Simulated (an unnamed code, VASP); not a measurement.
# ZrO2 in two plane-wave programs, part 3 of 3

Wanted: the spread between two codes on one cell, functional and k mesh. The cell is taken from a series of runs on this material, whose earlier steps may have relaxed, scaled, displaced or heated it; both programs get it as it stands.

VASP 6.6.1 and the unnamed code.

So far: The structure; VASP: zone-centre phonons, PBE.

## Step 3: unnamed code: zone-centre phonons, PBE

Level of this step: the unnamed code beside VASP: Kohn-Sham DFT, plane waves, PBE (unnamed code).

The unnamed code runs on its PAW soft_1 files.

The same cell, functional and mesh now go to the unnamed code, which takes its cutoff from its data sets.

input.yaml reads:

```yaml
crystal:
  lattice:
    - [3.6524387461, 0.0, 0.0]
    - [0.0, 3.6524387461, 0.0]
    - [0.0, 0.0, 5.4007531585]
  atoms:
    - { symbol: O, position: [0.0, 0.5, 0.1833993259] }
    - { symbol: O, position: [0.0, 0.5, 0.6833993259] }
    - { symbol: O, position: [0.5, 0.0, 0.3166006741] }
    - { symbol: O, position: [0.5, 0.0, 0.8166006741] }
    - { symbol: Zr, position: [0.0, 0.0, 0.0] }
    - { symbol: Zr, position: [0.5, 0.5, 0.5] }
kpoints:
  mp_grid: { grid: [8, 8, 6] }
hamiltonian:
  xc: pbe
  pseudopotentials: { kind: paw, paw: { folder: soft_1 } }
scf:
  occupations: { method: fixed }
output:
  eigenvalues: true
phonons:
  method: dfpt
  dielectric: true
  rigid_motions: translations
```

On the command line:

```console
$ dft run input.yaml --threads 4 --pin off --max-ram 16384MiB --backend cpu --events-out ev --progress --plain --runs-dir out
```

Numbers of over 12 decimals in the logs are rounded to 6 here.

Output:

```text
Engine: dft, aarch64-unknown-linux-gnu
Pseudopotentials: kind: paw
Pseudopotential: O, paw, valence charge 6, recommended cutoff 420 eV (normal), soft_1/O.paw
Pseudopotential: Zr, paw, valence charge 12, recommended cutoff 420 eV (normal), soft_1/Zr.paw
Functional definition: PBE
  parameter kappa = 0.804
  parameter beta = 0.066725
  exchange = pbe_x(kappa = kappa, mu = beta*pi^2/3)
  correlation = pbe_c(beta = beta)
Crystal: 6 atoms, lattice volume = 72.048 Å³
Basis set: ecut = 420 eV, 1395 PW (Γ), exchange–correlation on 60×60×80 points (8 copies of the dense FFT grid, shifted against one another)
Bands: 30, of which v1, the nominal top of the filled ones, is band 24 counted from 1 (23 counted from 0)
Symmetry: 16 space group operations
k-points: 196 of 384 (irreducible under 1 space group operation, time reversal used)
Non-local potential: O, projectors of the file, l = 0: 2, l = 1: 2, l = 2: 1
Non-local potential: Zr, projectors of the file, l = 0: 3, l = 1: 2, l = 2: 2, l = 3: 1
PAW form: soft (Blöchl's): semilocal exchange-correlation on the pseudo side does not see the compensation charge
PAW one-centre angular grid: O, 110 points (default); XC on 64 Gauss nodes
PAW one-centre angular grid: Zr, 590 points (default); XC on 64 Gauss nodes
Initial density: superposition of atomic densities (chi_scale 0.1, normalization cell, long waves kept (reshape's long-wave potential 0.00 eV rms))
Initial wavefunctions: pseudopotential atomic-orbital guess
Functional: x = pbe(κ = 0.804, μ = 0.219515), c = pbe(β = 0.066725)
SCF iter   1: F=—  HF=-10647.998064 eV  |F-HF|=—  |Δ(HF+E_count)|=         —  Δρ=5.48e-2  dr2=1.95e0  ethr=3.10e-3  ⟨swp⟩=4.0  Hψ=21844  notcnv=0  defer=395
preconditioner: auto → Resta (q_TF=auto, 2.550 Å⁻¹)  ε∞=4.0  [insulator: Δε(μ)=4.101 eV  Ē_g=16.632 eV  n_scr=20 (ndim 8)  ℏωp=29.0 eV  f_vac=0.000  ε∞_Penn≈4.0]
SCF iter   2: F=—  HF=-10647.858598 eV  |F-HF|=—  |Δ(HF+E_count)|=   1.39e-1  Δρ=3.25e-2  dr2=5.25e-1  ethr=3.10e-3  ⟨swp⟩=2.8  Hψ=10598  notcnv=0  defer=730
SCF iter   3: F=—  HF=-10647.883766 eV  |F-HF|=—  |Δ(HF+E_count)|=   2.52e-2  Δρ=1.52e-2  dr2=1.97e-1  ethr=1.09e-3  ⟨swp⟩=2.0  Hψ=8344  notcnv=0  defer=697
SCF iter   4: F=—  HF=-10647.864540 eV  |F-HF|=—  |Δ(HF+E_count)|=   1.92e-2  Δρ=3.21e-3  dr2=6.38e-3  ethr=4.09e-4  ⟨swp⟩=2.0  Hψ=9010  notcnv=0  defer=780
SCF iter   5: F=—  HF=-10647.870455 eV  |F-HF|=—  |Δ(HF+E_count)|=   5.91e-3  Δρ=6.22e-4  dr2=3.13e-4  ethr=1.33e-5  ⟨swp⟩=2.0  Hψ=8246  notcnv=0  defer=784
SCF iter   6: F=—  HF=-10647.870821 eV  |F-HF|=—  |Δ(HF+E_count)|=   3.66e-4  Δρ=1.50e-4  dr2=1.44e-5  ethr=6.52e-7  ⟨swp⟩=2.6  Hψ=9830  notcnv=0  defer=776
SCF iter   7: F=—  HF=-10647.870837 eV  |F-HF|=—  |Δ(HF+E_count)|=   1.60e-5  Δρ=2.06e-5  dr2=1.79e-7  ethr=3.00e-8  ⟨swp⟩=2.0  Hψ=9044  notcnv=0  defer=386
SCF iter   8: F=—  HF=-10647.870838 eV  |F-HF|=—  |Δ(HF+E_count)|=   1.20e-6  Δρ=3.13e-6  dr2=4.52e-9  ethr=3.72e-10  ⟨swp⟩=2.1  Hψ=9916  notcnv=0  defer=386
SCF iter   9: F=-10647.870838 eV  HF=-10647.870838 eV  |F-HF|=1.62e-10  |Δ(HF+E_count)|=   9.58e-9  Δρ=4.06e-7  dr2=7.91e-11  ethr=1.00e-12  ⟨swp⟩=11.0  Hψ=39772  notcnv=0
SCF 1 converged in 9 iterations: F = -10647.870838 eV  dr2 = 7.91e-11
  greatest PAW one-centre occupation: 0.997 electrons in one spin orbital (limit 2), on the Zr atom at site 5 (counted from 0), in its partial waves of l = 0
DFPT response loops at Γ: preconditioner auto → Resta (q_TF=auto, 2.550 Å⁻¹)  ε∞=3.9 (no band partly filled); β = 1.00, the filter's whole step (`scf.mixing.beta` (0.50) is not read by the response loops at its default; to damp them type it under 1.00, their step now; it binds the ground state too); Broyden in place of MSR1
SCF converged after 9 iterations
Free energy (F): -10647.870838 eV
Harris-Foulkes:  -10647.870838 eV  (|F-HF|=1.62e-10)
Internal energy: -10647.870838 eV  (E = F + TS)
E sigma→0 (E₀):  -10647.870838 eV
Fermi energy:    10.041934 eV
--- Per-component energies (eV) ---
  E_band       = -194.725119
  E_kinetic    = 1304.649764
  E_local      = -2411.134818  (includes V_loc(G=0)·N_el)
  E_nonlocal   = 352.514101
  E_hartree    = 826.350736
  E_xc         = -598.236291
  E_vxc        = -734.112802  (∫ρ·V_xc dr)
  E_paw        = -6576.487099  (= ΣΔE_a)
  E_vpaw       = -359.345670  (= ΣTr[D̂ρ^β])
  E_aug_tail   = 0.003057  (compensation charges beyond the density's cutoff)
  E_ewald      = -3545.530288
  E_smearing   = -0.000000  (= −TS)
  E_closure    = -0.000000  (closes the sum)
  Σ components = -10647.870838   (vs F -10647.870838, Δ=0.00e0)
--- Band table (eV; the first three rows and the last of 196) ---
  k-point 0: bands = [... 20 lower, 8.9294, 9.8130, 9.9494, 9.9494, 14.0671, 14.5953, 15.0480, 15.6467, ... 2 higher]
  k-point 1: bands = [... 20 lower, 8.8799, 9.4463, 9.9633, 9.9633, 14.1244, 14.7001, 14.9718, 15.5753, ... 2 higher]
  k-point 2: bands = [... 20 lower, 9.2018, 9.2018, 9.9912, 9.9912, 14.2860, 14.7730, 14.9687, 15.4730, ... 2 higher]
  k-point 195: bands = [... 20 lower, 8.3952, 8.3952, 9.8253, 9.8253, 14.9836, 14.9836, 15.8246, 15.8246, ... 2 higher]
--- Phonons (Γ-DFPT): 5 representative perturbations + reference, on 196 of 384 k-points (Σ response iterations 17) ---
  k mesh reduced under 1 symmetry operation, with k and −k counted as one. Each operation leaves every solved perturbation unchanged. A smaller set is not considered because the run solves the response to a homogeneous field
  ASR residual: 1.393e-4 → 0.000e0 eV/Å²; symmetrization residual: 2.222e-6 eV/Å²
  ASR residual per site (eV/Å²): 4.52e-5 4.52e-5 4.52e-5 4.52e-5 1.39e-4 1.39e-4
  Γ frequencies (cm⁻¹): 0.00 0.00 0.00 38.04 38.04 106.94 106.94 245.43 308.86 316.01 382.02 382.02 411.52 411.52 555.28 580.40 594.38 594.38
  ε∞ (high-frequency dielectric tensor):
        5.715605     0.000000     0.000000
        0.000000     5.715605     0.000000
        0.000000     0.000000     4.846043
  ε⁰ (static dielectric tensor: ions relaxed, cell fixed):
      388.890269    -0.000000    -0.000000
       -0.000000   388.890269     0.000000
       -0.000000     0.000000    17.769962
  ε⁰ − ε∞ (ionic part):
      383.174665    -0.000000    -0.000000
       -0.000000   383.174665     0.000000
       -0.000000     0.000000    12.923919
  softest optical mode at Γ: 38.04 cm⁻¹; the repairs (sum rule, projections) moved no ω² at Γ by more than (1.20 cm⁻¹)²
  Born effective charges Z* (e; rows j = field, columns β = displacement):
    site 0:
        -1.89814    0.00000    0.00000
         0.00000   -3.93808    0.00000
        -0.00000   -0.00000   -2.31198
    site 1:
        -3.93808    0.00000    0.00000
         0.00000   -1.89814    0.00000
        -0.00000    0.00000   -2.31198
    site 2:
        -1.89814    0.00000    0.00000
         0.00000   -3.93808    0.00000
         0.00000    0.00000   -2.31198
    site 3:
        -3.93808    0.00000    0.00000
         0.00000   -1.89814    0.00000
         0.00000    0.00000   -2.31198
    site 4:
         5.83623   -0.00000    0.00000
        -0.00000    5.83623    0.00000
         0.00000   -0.00000    4.62395
    site 5:
[...]
Z* charge neutrality: 4.644e-5 e pre-enforcement
  k-mesh period / interband length: 29.2 Å / 1.28 Å = 22.89 at k = (0.0000, 0.0000, 0.0000), direct gap 4.118 eV — 14 or more, which is no proof of convergence
  optical modes at Γ without the LO–TO term, one row a degenerate level:
      ω (cm⁻¹)  modes    IR ((D/Å)²/amu)
[...]
optical modes at Γ + LO–TO along q̂ = [1.0000, 0.0000, 0.0000]:
      ω (cm⁻¹)  modes    IR ((D/Å)²/amu)
[...]
optical modes at Γ + LO–TO along q̂ = [0.0000, 1.0000, 0.0000]:
      ω (cm⁻¹)  modes    IR ((D/Å)²/amu)
[...]
optical modes at Γ + LO–TO along q̂ = [0.0000, 0.0000, 1.0000]:
      ω (cm⁻¹)  modes    IR ((D/Å)²/amu)
[...]
245.43      1             0.0000
        316.01      1             0.0000
        382.02      2             0.0000
        411.52      2           108.1482
        555.28      1             0.0000
        580.40      1             0.0000
        591.44      1            41.6464
        594.38      2             0.0000
```

Run time: 2.2 min. Hardware: 4 threads of Arm Neoverse V1, shared host; peak memory 1.8 GiB.

## Step 4: Differences

Known differences besides the potentials themselves: fixed occupations in the unnamed code, narrow Gaussian smearing in VASP; the cutoff is 420 eV in the unnamed code and 600 eV in VASP. Total energies have different zeros and are not compared.

The two programs side by side:

```tsv
quantity	unnamed code	VASP	difference
ε∞ xx	5.72	5.72	+0.00 %
ε∞ yy	5.72	5.72	+0.00 %
ε∞ zz	4.85	4.84	+0.11 %
Born charge of O1 (mean of the diagonal) (e)	-2.72	-2.71	0.00
Born charge of Zr5 (mean of the diagonal) (e)	5.43	5.43	+0.01
optical mode 1 to 2 (cm⁻¹)	38.0	26.1	+11.9
optical mode 3 to 4 (cm⁻¹)	106.9	109.5	-2.35 %
optical mode 5 (cm⁻¹)	245.4	246.2	-0.31 %
optical mode 6 (cm⁻¹)	308.9	312.6	-1.21 %
optical mode 7 (cm⁻¹)	316.0	318.4	-0.75 %
optical mode 8 to 9 (cm⁻¹)	382.0	381.0	+0.27 %
optical mode 10 to 11 (cm⁻¹)	411.5	419.6	-1.92 %
optical mode 12 (cm⁻¹)	555.3	556.8	-0.27 %
optical mode 13 (cm⁻¹)	580.4	581.2	-0.13 %
optical mode 14 to 15 (cm⁻¹)	594.4	599.2	-0.81 %
```

Modes are paired by rising frequency, not by their patterns, so a pair may set unlike modes beside each other; they are those without the splitting of longitudinal modes.

## Step 5: Summary of results

| Property | Result |
| --- | --- |
| r.m.s. difference of the optical zone-centre modes, each program's sorted by frequency (zone-centre phonons, PBE) | 5.8 cm⁻¹ |
| difference in optical mode 3 to 4 (zone-centre phonons, PBE) | -2.4 % |

**Reading.** The r.m.s. difference of the optical zone-centre modes, each program's sorted by frequency is 5.8 cm⁻¹ (zone-centre phonons, PBE). Among the rows given in per cent, the largest difference of the zone-centre phonons, PBE pair is in optical mode 3 to 4, -2.4 %. What causes the difference of the zone-centre phonons, PBE pair stays open here. How closely two codes agree says nothing of how well the functional describes the real material.

[Lines on the potential files, build, host, timing and source positions are cut from VASP's logs without a mark.]

[Logs are printed without paths, hosts, clocks, repeated set-up lines and the standing remarks that a program may print on its own settings, such as how far it seeks lower states.]

[Hosts, paths, dates, database ids (printed as entryN), source tags and the programs' standing remarks are cut or masked in the printed files.]

[VASP runs that did not converge can be left out without a line of their own.]
